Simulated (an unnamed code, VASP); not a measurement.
**TaN: VASP beside the unnamed code**

Aim: how closely do two programs agree when they are given the same cell, functional and k mesh? The cell is taken from a series of runs on this material, whose earlier steps may have relaxed, scaled, displaced or heated it; both programs get it as it stands.

Calculated with the unnamed code; plane waves, with VASP 6.6.1 beside it; PBEsol.

### 1. Starting point

Symmetry: R-3m, No. 166, trigonal system. Conventional cell: a = 3.186 Å, b = 3.186 Å, c = 7.283 Å, α = 90.00°, β = 90.00°, γ = 120.00°. N has 6 Ta at 2.20 Å nearest. Nearest to Ta lie 6 N at 2.20 Å. Farther neighbours and most contacts between anions are not listed.

### 2. The unnamed code: zone-centre phonons, PBEsol

The unnamed code runs on its PAW soft_1 files.

Second derivatives magnify differences that forces hide, and they need a tight electronic threshold.

File input.yaml:

```yaml
crystal:
  lattice:
    - [-0.1003955773, 2.1526199589, 2.1526199589]
    - [2.1526199589, -0.1003955773, 2.1526199589]
    - [2.1526199589, 2.1526199589, -0.1003955773]
  atoms:
    - { symbol: "N", position: [0.0, 0.0, 0.0] }
    - { symbol: Ta, position: [0.5, 0.5, 0.5] }
kpoints:
  mp_grid: { grid: [16, 16, 16] }
hamiltonian:
  xc: pbesol
  pseudopotentials: { kind: paw, paw: { folder: soft_1 }, xc_functional: pbe }
scf:
  occupations: { method: methfessel_paxton, width: 0.2 }
output:
  eigenvalues: true
phonons:
  method: dfpt
```

Launch:

```sh
dft run input.yaml --threads 4 --pin off --max-ram 10240MiB --backend cpu --events-out ev --progress --plain --runs-dir out
```

Numbers of over 12 decimals in the logs are rounded to 6 here.

The log of the run:

```text
Engine: dft, x86_64-unknown-linux-gnu
Pseudopotentials: kind: paw
Pseudopotential: N, paw, valence charge 5, recommended cutoff 420 eV (normal), soft_1/N.paw
Pseudopotential: Ta, paw, valence charge 13, recommended cutoff 420 eV (normal), soft_1/Ta.paw
Functional definition: PBEsol
  exchange = pbesol_x
  correlation = pbesol_c
Crystal: 2 atoms, lattice volume = 21.344 Å³
Basis set: ecut = 420 eV, 405 PW (Γ), exchange–correlation on 48×48×48 points (8 copies of the dense FFT grid, shifted against one another)
Bands: 13, of which v1, the nominal top of the filled ones, is band 9 counted from 1 (8 counted from 0)
Symmetry: 12 space group operations
k-points: 1098 of 4096 (irreducible under 2 space group operations, time reversal used)
Non-local potential: N, projectors of the file, l = 0: 2, l = 1: 2, l = 2: 1
Non-local potential: Ta, projectors of the file, l = 0: 3, l = 1: 2, l = 2: 2, l = 3: 1
PAW form: soft (Blöchl's): semilocal exchange-correlation on the pseudo side does not see the compensation charge
PAW frozen core: N, regenerated for the run's functional, and the local potential with it (the file was generated under x = pbe(κ = 0.804, μ = 0.219515), c = pbe(β = 0.066725))
PAW frozen core: Ta, regenerated for the run's functional, and the local potential with it (the file was generated under x = pbe(κ = 0.804, μ = 0.219515), c = pbe(β = 0.066725))
PAW one-centre angular grid: N, 110 points (default); XC on 64 Gauss nodes
PAW one-centre angular grid: Ta, 590 points (default); XC on 64 Gauss nodes
Initial density: superposition of atomic densities (chi_scale 0.1, normalization cell, long waves kept (reshape's long-wave potential 0.00 eV rms))
Initial wavefunctions: pseudopotential atomic-orbital guess
Functional: x = pbesol(κ = 0.804, μ = 0.123457), c = pbesol(β = 0.046)
SCF iter   1: F=—  HF=-10188.026128 eV  |F-HF|=—  |Δ(HF+E_count)|=         —  Δρ=4.66e-2  dr2=4.41e-1  ethr=3.10e-3  ⟨swp⟩=5.0  Hψ=152042  notcnv=0
automatic band count: the SCF goes on with 17 bands, as 13 were too few: the levels above may hold too much charge
preconditioner: auto → none  [metal: Δε(μ)=0.015 eV  Ē_g=15.725 eV  σ=0.200 eV  W_gap=0.06  n_scr=8 (ndim 8)  ℏωp=25.4 eV  f_vac=0.000  D(μ)=0.69/eV (n_scr^D=0)  sad-step TF]
SCF iter   2: F=—  HF=-10188.002296 eV  |F-HF|=—  |Δ(HF+E_count)|=   2.38e-2  S|Δr|=    0.00e0  Δρ=3.30e-2  dr2=2.59e-1  ethr=2.45e-3  ⟨swp⟩=1.0  Hψ=27450  notcnv=0
SCF iter   3: F=—  HF=-10187.945128 eV  |F-HF|=—  |Δ(HF+E_count)|=   5.72e-2  S|Δr|=    0.00e0  Δρ=2.91e-3  dr2=3.98e-4  ethr=1.44e-3  ⟨swp⟩=2.5  Hψ=24414  notcnv=0
SCF iter   4: F=—  HF=-10187.945404 eV  |F-HF|=—  |Δ(HF+E_count)|=   2.77e-4  S|Δr|=    0.00e0  Δρ=5.44e-4  dr2=6.49e-5  ethr=2.21e-6  ⟨swp⟩=2.7  Hψ=32309  notcnv=0  defer=881
SCF iter   5: F=—  HF=-10187.945395 eV  |F-HF|=—  |Δ(HF+E_count)|=   9.04e-6  S|Δr|=    0.00e0  Δρ=5.71e-5  dr2=6.05e-7  ethr=3.61e-7  ⟨swp⟩=1.9  Hψ=19480  notcnv=0  defer=881
SCF iter   6: F=—  HF=-10187.945394 eV  |F-HF|=—  |Δ(HF+E_count)|=   1.22e-6  S|Δr|=    0.00e0  Δρ=1.22e-5  dr2=7.41e-9  ethr=3.36e-9  ⟨swp⟩=2.9  Hψ=26330  notcnv=0  defer=1034
SCF iter   7: F=—  HF=-10187.945394 eV  |F-HF|=—  |Δ(HF+E_count)|=   3.44e-9  S|Δr|=    0.00e0  Δρ=6.92e-7  dr2=5.37e-11  ethr=4.11e-11  ⟨swp⟩=2.2  Hψ=21777  notcnv=0  defer=1034
SCF iter   8: F=-10187.945394 eV  HF=-10187.945394 eV  |F-HF|=3.64e-12  |Δ(HF+E_count)|=  1.82e-12  S|Δr|=    0.00e0  Δρ=1.06e-7  dr2=1.78e-12  ethr=1.00e-12  ⟨swp⟩=9.1  Hψ=83447  notcnv=0
SCF 1 converged in 8 iterations: F = -10187.945394 eV  dr2 = 1.78e-12
  greatest PAW one-centre occupation: 0.999 electrons in one spin orbital (limit 2), on the Ta atom at site 1 (counted from 0), in its partial waves of l = 0
DFPT response loops at Γ: preconditioner auto → Kerker (q_TF=auto, 2.652 Å⁻¹) (partly filled bands, converged f_vac=0.000); β = 1.00, the filter's whole step (`scf.mixing.beta` (0.50) is not read by the response loops under this deck's `scf.mixing.preconditioner`; to damp them name `kerker` or `kerker_dos`, under which they read `scf.mixing.beta`, and type it under 1.00, their step now; both keys bind the ground state too); Broyden in place of MSR1
SCF converged after 8 iterations
Stability not checked: this state was not tested for a lower state beside it, because cold or Methfessel-Paxton smearing, or corrected tetrahedra, fill the levels in a way that the test cannot read (fill_not_monotonic; see scf.lower_state_search)
Free energy (F): -10187.945394 eV
Harris-Foulkes:  -10187.945394 eV  (|F-HF|=3.64e-12)
Internal energy: -10187.945490 eV  (E = F + TS)
E sigma→0 (E₀):  -10187.945418 eV
Entropy (-TS):   0.000096 eV (0.048 meV/atom)
Fermi energy:    21.275145 eV
Step filling:    the computed levels leave a gap of 0.0000 eV = 0.0 smearing widths at the electron count; against every level under it full and every level over it empty, smearing changes F+E_penalty+E_count by +0.366 meV and its σ→0 estimate by +0.342 meV
--- Per-component energies (eV) ---
  E_band       = -50.055502
  E_kinetic    = 524.091709
  E_local      = -572.842566  (includes V_loc(G=0)·N_el)
  E_nonlocal   = 26.385714
  E_hartree    = 203.756376
  E_xc         = -378.871102
  E_vxc        = -310.057701  (∫ρ·V_xc dr)
  E_paw        = -8304.561694  (= ΣΔE_a)
  E_vpaw       = -125.146292  (= ΣTr[D̂ρ^β])
  E_aug_tail   = 0.000914  (compensation charges beyond the density's cutoff)
  E_ewald      = -1686.146653
  E_core_change = 0.241812  (= ΣΔE_core)
  E_smearing   = 0.000096  (= −TS)
  E_closure    = -0.000000  (closes the sum)
  Σ components = -10187.945394   (vs F -10187.945394, Δ=0.00e0)
--- Band table (eV; the first three rows and the last of 1098) ---
  k-point 0: bands = [... 5 lower, 17.4361, 17.4361, 17.8064, 18.8152, 18.8152, 19.8629, 21.4403, 21.4403, ... 4 higher]
  k-point 1: bands = [... 5 lower, 16.9087, 17.0692, 17.4684, 19.0107, 19.1176, 20.0175, 21.8094, 21.8146, ... 4 higher]
  k-point 2: bands = [... 5 lower, 15.8689, 16.3457, 16.8127, 19.3966, 19.5680, 20.3487, 22.7164, 22.7291, ... 4 higher]
  k-point 1097: bands = [... 5 lower, 11.0487, 13.3813, 13.3813, 23.5935, 23.6636, 23.6636, 24.8726, 29.1844, ... 4 higher]
--- Phonons (Γ-DFPT): 2 representative perturbations + reference, on 1098 of 4096 k-points (Σ response iterations 6) ---
  k mesh reduced under 2 symmetry operations, with k and −k counted as one. Each operation leaves every solved perturbation unchanged. A smaller set is not used because it would not reduce the number of displacements times k-points to solve
  ASR residual: 7.671e-5 → 0.000e0 eV/Å²; symmetrization residual: 5.843e-7 eV/Å²
  ASR residual per site (eV/Å²): 3.17e-5 7.67e-5
  Γ frequencies (cm⁻¹): 0.00 0.00 0.00 380.07 401.07 401.07
  non-analytic LO–TO correction: not included (Born effective charges unavailable; polar crystals: no LO–TO splitting at Γ)
```

The job ended after 17 s (4 threads of Intel Xeon Platinum 8488C (Sapphire Rapids), shared host; peak memory 1.3 GiB).

### 3. VASP: zone-centre phonons, PBEsol

The same cell, functional, mesh and smearing now go to VASP, with its own data sets.

Lines of VASP's logs that name or quote its potential files are left out.

File INCAR:

```
SYSTEM = TaN
PREC = Accurate
ENCUT = 600
EDIFF = 1E-08
NELM = 120
ISMEAR = 1
SIGMA = 0.2
LREAL = .FALSE.
ALGO = Normal
GGA = PS
NBANDS = 14
LASPH = .TRUE.
LORBIT = 11
LWAVE = .FALSE.
LCHARG = .FALSE.
ISIF = 2
IBRION = 8
GGA_COMPAT = .FALSE.
KPAR = 2
```

File POSCAR:

```
TaN
1.0
   -0.1003955773      2.1526199589      2.1526199589
    2.1526199589     -0.1003955773      2.1526199589
    2.1526199589      2.1526199589     -0.1003955773
N Ta
1 1
Direct
    0.0000000000      0.0000000000      0.0000000000
    0.5000000000      0.5000000000      0.5000000000
```

File KPOINTS:

```
Automatic mesh
0
Gamma
16 16 16
0 0 0
```

Potentials, in the order of the species: N and Ta_pv (PBE family, release 64).

Launch:

```sh
mpirun -np 2 vasp_std
```

The log of the run:

```text
[banner, memory and clock lines left out]
running    2 mpi-ranks, on    1 nodes
 distrk:  each k-point on    1 cores,    2 groups
 distr:  one band on    1 cores,    1 groups

 POSCAR found type information on POSCAR N Ta
 POSCAR found :  2 types and       2 ions
|                                                                             |
|               ----> ADVICE to this user running VASP <----                  |
|                                                                             |
|     You enforced a specific xc type in the INCAR file but a different       |
|     [... a line on the potential file left out ...]
|     I HOPE YOU KNOW WHAT YOU ARE DOING!                                     |
|                                                                             |

 LDA part: xc-table for (Slater+PW92), standard interpolation
 POSCAR, INCAR and KPOINTS ok, starting setup
 FFT: planning ... GRIDC
 FFT: planning ... GRID_SOFT
 FFT: planning ... GRID
 WAVECAR not read
 entering main loop
       N       E                     dE             d eps       ncg     rms          rms(c)
DAV:   1     0.959978269392E+02    0.95998E+02   -0.97322E+03 11692   0.135E+03
DAV:   2    -0.226156148097E+02   -0.11861E+03   -0.11183E+03 14142   0.341E+02
DAV:   3    -0.259559058494E+02   -0.33403E+01   -0.32984E+01 13730   0.541E+01
DAV:   4    -0.259744151258E+02   -0.18509E-01   -0.18501E-01 13644   0.412E+00
DAV:   5    -0.259745350931E+02   -0.11997E-03   -0.11996E-03 13536   0.307E-01    0.240E+01
DAV:   6    -0.233119007664E+02    0.26626E+01   -0.58672E+00 13912   0.276E+01    0.100E+01
DAV:   7    -0.232207554442E+02    0.91145E-01   -0.39477E-01 14358   0.610E+00    0.689E+00
DAV:   8    -0.231853992388E+02    0.35356E-01   -0.14665E-01 13884   0.354E+00    0.147E+00
DAV:   9    -0.231807166829E+02    0.46826E-02   -0.13627E-02 13212   0.104E+00    0.348E-01
DAV:  10    -0.231805791492E+02    0.13753E-03   -0.49722E-04 15788   0.274E-01    0.118E-01
DAV:  11    -0.231805461800E+02    0.32969E-04   -0.58927E-05 13466   0.802E-02    0.160E-02
DAV:  12    -0.231805462424E+02   -0.62464E-07   -0.31046E-06 15236   0.183E-02    0.128E-03
DAV:  13    -0.231805461471E+02    0.95328E-07   -0.10335E-07 12968   0.291E-03    0.524E-04
DAV:  14    -0.231805461207E+02    0.26374E-07   -0.34652E-09  9792   0.780E-04    0.177E-04
DAV:  15    -0.231805461161E+02    0.46730E-08   -0.59271E-10  6762   0.353E-04
   1 F= -.23180546E+02 E0= -.23180538E+02  d E =-.232821E-04
 Linear response reoptimize wavefunctions to high precision
DAV:   1    -0.231805461154E+02    0.70440E-09   -0.80768E-11  8778   0.977E-05
DAV:   2    -0.231805461154E+02   -0.38654E-11   -0.82693E-12  6504   0.369E-05
 Linear response DOF=           2
 Linear response progress:
  Degree of freedom:   1/  2
       N       E                     dE             d eps       ncg     rms          rms(c)
RMM:   1    -0.234827131011E+00   -0.23483E+00    0.14968E-01 68753   0.295E+00
RMM:   2    -0.230560839821E+00    0.42663E-02   -0.40441E-03 52334   0.518E-01    0.144E-01
RMM:   3    -0.231424157237E+00   -0.86332E-03   -0.81811E-04 47910   0.177E-01    0.739E-02
RMM:   4    -0.232701260549E+00   -0.12771E-02   -0.40616E-04 48955   0.123E-01    0.222E-02
RMM:   5    -0.232794373911E+00   -0.93113E-04   -0.19822E-05 55352   0.348E-02    0.251E-03
RMM:   6    -0.232791497913E+00    0.28760E-05   -0.19111E-06 55325   0.741E-03    0.990E-04
RMM:   7    -0.232782413125E+00    0.90848E-05   -0.17577E-07 55899   0.218E-03    0.397E-04
RMM:   8    -0.232783457939E+00   -0.10448E-05   -0.31457E-08 60175   0.739E-04    0.163E-04
RMM:   9    -0.232782809383E+00    0.64856E-06   -0.72609E-09 61314   0.251E-04    0.250E-05
RMM:  10    -0.232782537725E+00    0.27166E-06    0.16990E-09 62087   0.809E-05    0.153E-05
RMM:  11    -0.232782549936E+00   -0.12211E-07   -0.39162E-09 62985   0.282E-05    0.487E-06
RMM:  12    -0.232782580392E+00   -0.30456E-07    0.41934E-10 55964   0.122E-05    0.237E-06
RMM:  13    -0.232782581744E+00   -0.13521E-08   -0.69955E-10 52051   0.483E-06    0.360E-07
 first order change of Fermi-energy  -0.12204E-03
 force on displaced ion       1 direction 1 :  -7.514   0.305   0.305
 Linear response progress:
  Degree of freedom:   2/  2
       N       E                     dE             d eps       ncg     rms          rms(c)
RMM:   1    -0.136899867227E+00   -0.13690E+00    0.11523E+01 31902   0.247E+01
RMM:   2    -0.165768649839E+00   -0.28869E-01   -0.27230E-02 48705   0.150E+00    0.111E-01
RMM:   3    -0.165015560377E+00    0.75309E-03   -0.20417E-03 57507   0.287E-01    0.508E-02
RMM:   4    -0.164500052501E+00    0.51551E-03   -0.18513E-04 62390   0.929E-02    0.189E-02
RMM:   5    -0.164291111467E+00    0.20894E-03   -0.17140E-05 62576   0.252E-02    0.479E-03
RMM:   6    -0.164276910919E+00    0.14201E-04   -0.25098E-06 60231   0.862E-03    0.844E-04
RMM:   7    -0.164273830480E+00    0.30804E-05   -0.37911E-07 63606   0.257E-03    0.353E-04
RMM:   8    -0.164275321068E+00   -0.14906E-05   -0.52488E-07 65891   0.904E-04    0.111E-04
RMM:   9    -0.164276228023E+00   -0.90696E-06   -0.37727E-07 66565   0.361E-04    0.465E-05
RMM:  10    -0.164276852609E+00   -0.62459E-06   -0.19407E-07 58268   0.219E-04    0.730E-06
RMM:  11    -0.164276834170E+00    0.18440E-07   -0.11397E-07 68514   0.967E-05    0.645E-06
RMM:  12    -0.164276859578E+00   -0.25408E-07   -0.59723E-08 62243   0.497E-05    0.172E-06
RMM:  13    -0.164276858008E+00    0.15692E-08   -0.35095E-08 60819   0.282E-05    0.108E-06
 first order change of Fermi-energy   0.44683E-03
 force on displaced ion       2 direction 1 :  -7.503   0.302   0.302
 Linear response finished
```

OUTCAR, selected parts (step 3):

```text
ion  position               nearest neighbor table
   1  0.000  0.000  0.000-   2 2.20   2 2.20   2 2.20   2 2.20   2 2.20   2 2.20
   2  0.500  0.500  0.500-   1 2.20   1 2.20   1 2.20   1 2.20   1 2.20   1 2.20

  LATTYP: Found a trigonal (rhomboedric) cell.
 ALAT       =     3.0459193435
 COS(alpha) =     0.4528686814

 Subroutine GETGRP returns: Found 12 space group operations
 (whereof 12 operations were pure point group operations)

The static configuration has the point symmetry D_3d.

 Found    417 irreducible k-points:

   k-points           NKPTS =    417   k-points in BZ     NKDIM =    417   number of bands    NBANDS=     14

   dimension x,y,z NGX =    24 NGY =   24 NGZ =   24
   dimension x,y,z NGXF=    48 NGYF=   48 NGZF=   48

   ENCUT  =  600.0 eV  44.10 Ry    6.64 a.u.   6.08  6.08  6.08*2*pi/ulx,y,z

   NELECT =      16.0000    total number of electrons

 k-points in reciprocal lattice and weights: Automatic mesh
   0.00000000  0.00000000  0.00000000       0.000
   0.06250000  0.00000000 -0.00000000       0.001
   0.12500000  0.00000000 -0.00000000       0.001
   0.18750000  0.00000000 -0.00000000       0.001
   0.25000000  0.00000000 -0.00000000       0.001
   0.31250000  0.00000000  0.00000000       0.001
   0.37500000  0.00000000 -0.00000000       0.001
   0.43750000  0.00000000  0.00000000       0.001
   0.50000000  0.00000000 -0.00000000       0.001
[...]
-0.43750000  0.50000000  0.43750000       0.001
   0.50000000  0.50000000  0.50000000       0.000

 average (electrostatic) potential at core
       1 -61.3572       2 -34.6745

  Total       -0.7334751     -0.7334751     -0.7334751      0.4303966      0.4303966      0.4303966
  in kB      -55.0576460    -55.0576460    -55.0576460     32.3073322     32.3073322     32.3073322
  external PRESSURE =     -55.0576460 kB  Pullay stress =       0.0000000 kB

  energy-cutoff  :      600.00
  volume of cell :       21.34
      direct lattice vectors                 reciprocal lattice vectors
    -0.100395577  2.152619959  2.152619959    -0.216626076  0.227223504  0.227223504
     2.152619959 -0.100395577  2.152619959     0.227223504 -0.216626076  0.227223504
     2.152619959  2.152619959 -0.100395577     0.227223504  0.227223504 -0.216626076

 POSITION                                       TOTAL-FORCE (eV/Angst)
 -----------------------------------------------------------------------------------
      0.00000      0.00000      0.00000         0.000000      0.000000     -0.000000
      2.10242      2.10242      2.10242        -0.000000     -0.000000      0.000000
 -----------------------------------------------------------------------------------
    total drift:                                0.000000     -0.000000     -0.000000

 Eigenvectors and eigenvalues of the dynamical matrix
 ----------------------------------------------------

   1 f  =   12.125399 THz    76.186132 2PiTHz  404.459790 cm-1    50.146600 meV
             X         Y         Z           dx          dy          dz
      0.000000  0.000000  0.000000     0.674136    0.014078   -0.688214
      2.102422  2.102422  2.102422    -0.187359   -0.003913    0.191272

   2 f  =   12.125399 THz    76.186132 2PiTHz  404.459790 cm-1    50.146600 meV
             X         Y         Z           dx          dy          dz
      0.000000  0.000000  0.000000     0.405468   -0.786553    0.381085
      2.102422  2.102422  2.102422    -0.112690    0.218602   -0.105913

   3 f  =   11.393725 THz    71.588884 2PiTHz  380.053750 cm-1    47.120638 meV
             X         Y         Z           dx          dy          dz
      0.000000  0.000000  0.000000     0.556247    0.556247    0.556247
      2.102422  2.102422  2.102422    -0.154669   -0.154669   -0.154669

   4 f/i=    0.001141 THz     0.007169 2PiTHz    0.038057 cm-1     0.004718 meV
             X         Y         Z           dx          dy          dz
      0.000000  0.000000  0.000000     0.154669    0.154669    0.154669
      2.102422  2.102422  2.102422     0.556247    0.556247    0.556247

   5 f/i=    0.002707 THz     0.017010 2PiTHz    0.090304 cm-1     0.011196 meV
             X         Y         Z           dx          dy          dz
      0.000000  0.000000  0.000000     0.083527    0.133220   -0.216747
      2.102422  2.102422  2.102422     0.300539    0.479338   -0.779877

   6 f/i=    0.002707 THz     0.017010 2PiTHz    0.090304 cm-1     0.011196 meV
             X         Y         Z           dx          dy          dz
      0.000000  0.000000  0.000000    -0.202053    0.173363    0.028690
      2.102422  2.102422  2.102422    -0.727008    0.623778    0.103230

 ELASTIC MODULI CONTR FROM IONIC RELAXATION (kBar)
 Direction    XX          YY          ZZ          XY          YZ          ZX
 --------------------------------------------------------------------------------
 XX           0.0000      0.0000      0.0000      0.0000      0.0000      0.0000
 YY           0.0000      0.0000      0.0000      0.0000      0.0000      0.0000
 ZZ           0.0000      0.0000      0.0000      0.0000      0.0000      0.0000
 XY           0.0000      0.0000      0.0000      0.0000      0.0000      0.0000
 YZ           0.0000      0.0000      0.0000      0.0000      0.0000      0.0000
 ZX           0.0000      0.0000      0.0000      0.0000      0.0000      0.0000
 --------------------------------------------------------------------------------
```

### 4. Differences

Known differences besides the potentials themselves: the data sets hold 18 valence electrons in the unnamed code (on its PAW soft_1 files) and 16 in VASP; the cutoff is 420 eV in the unnamed code and 600 eV in VASP; the unnamed code makes its cores anew for this functional, VASP keeps those of its PBE data sets. Total energies have different zeros and are not compared.

Compared:

| quantity | unnamed code | VASP | difference |
| --- | --- | --- | --- |
| optical mode 1 (cm⁻¹) | 380.1 | 380.1 | +0.00 % |
| optical mode 2 to 3 (cm⁻¹) | 401.1 | 404.5 | -0.84 % |

Modes are paired by rising frequency, not by their patterns, so a pair may set unlike modes beside each other; they are those without the splitting of longitudinal modes.

### 5. Results

```
r.m.s. difference of the optical zone-centre modes, each program's sorted by frequency (zone-centre phonons, PBEsol) : 2.8 cm⁻¹
difference in optical mode 2 to 3 (zone-centre phonons, PBEsol)                                                      : -0.8 %
```

**Reading.** The r.m.s. difference of the optical zone-centre modes, each program's sorted by frequency is 2.8 cm⁻¹ (zone-centre phonons, PBEsol). The data sets hold unlike numbers of valence electrons (18 in the unnamed code and 16 in VASP), so part of the differences may come from the potentials. Among the rows given in per cent, the largest difference of the zone-centre phonons, PBEsol pair is in optical mode 2 to 3, -0.8 %. How closely two codes agree says nothing of how well the functional describes the real material.

[Lines on the potential files, build, host, timing and source positions are cut from VASP's logs without a mark.]

[Logs are printed without paths, hosts, clocks, repeated set-up lines and the standing remarks that a program may print on its own settings, such as how far it seeks lower states.]

[Hosts, paths, dates, database ids (printed as entryN), source tags and the programs' standing remarks are cut or masked in the printed files.]

[VASP runs that did not converge can be left out without a line of their own.]
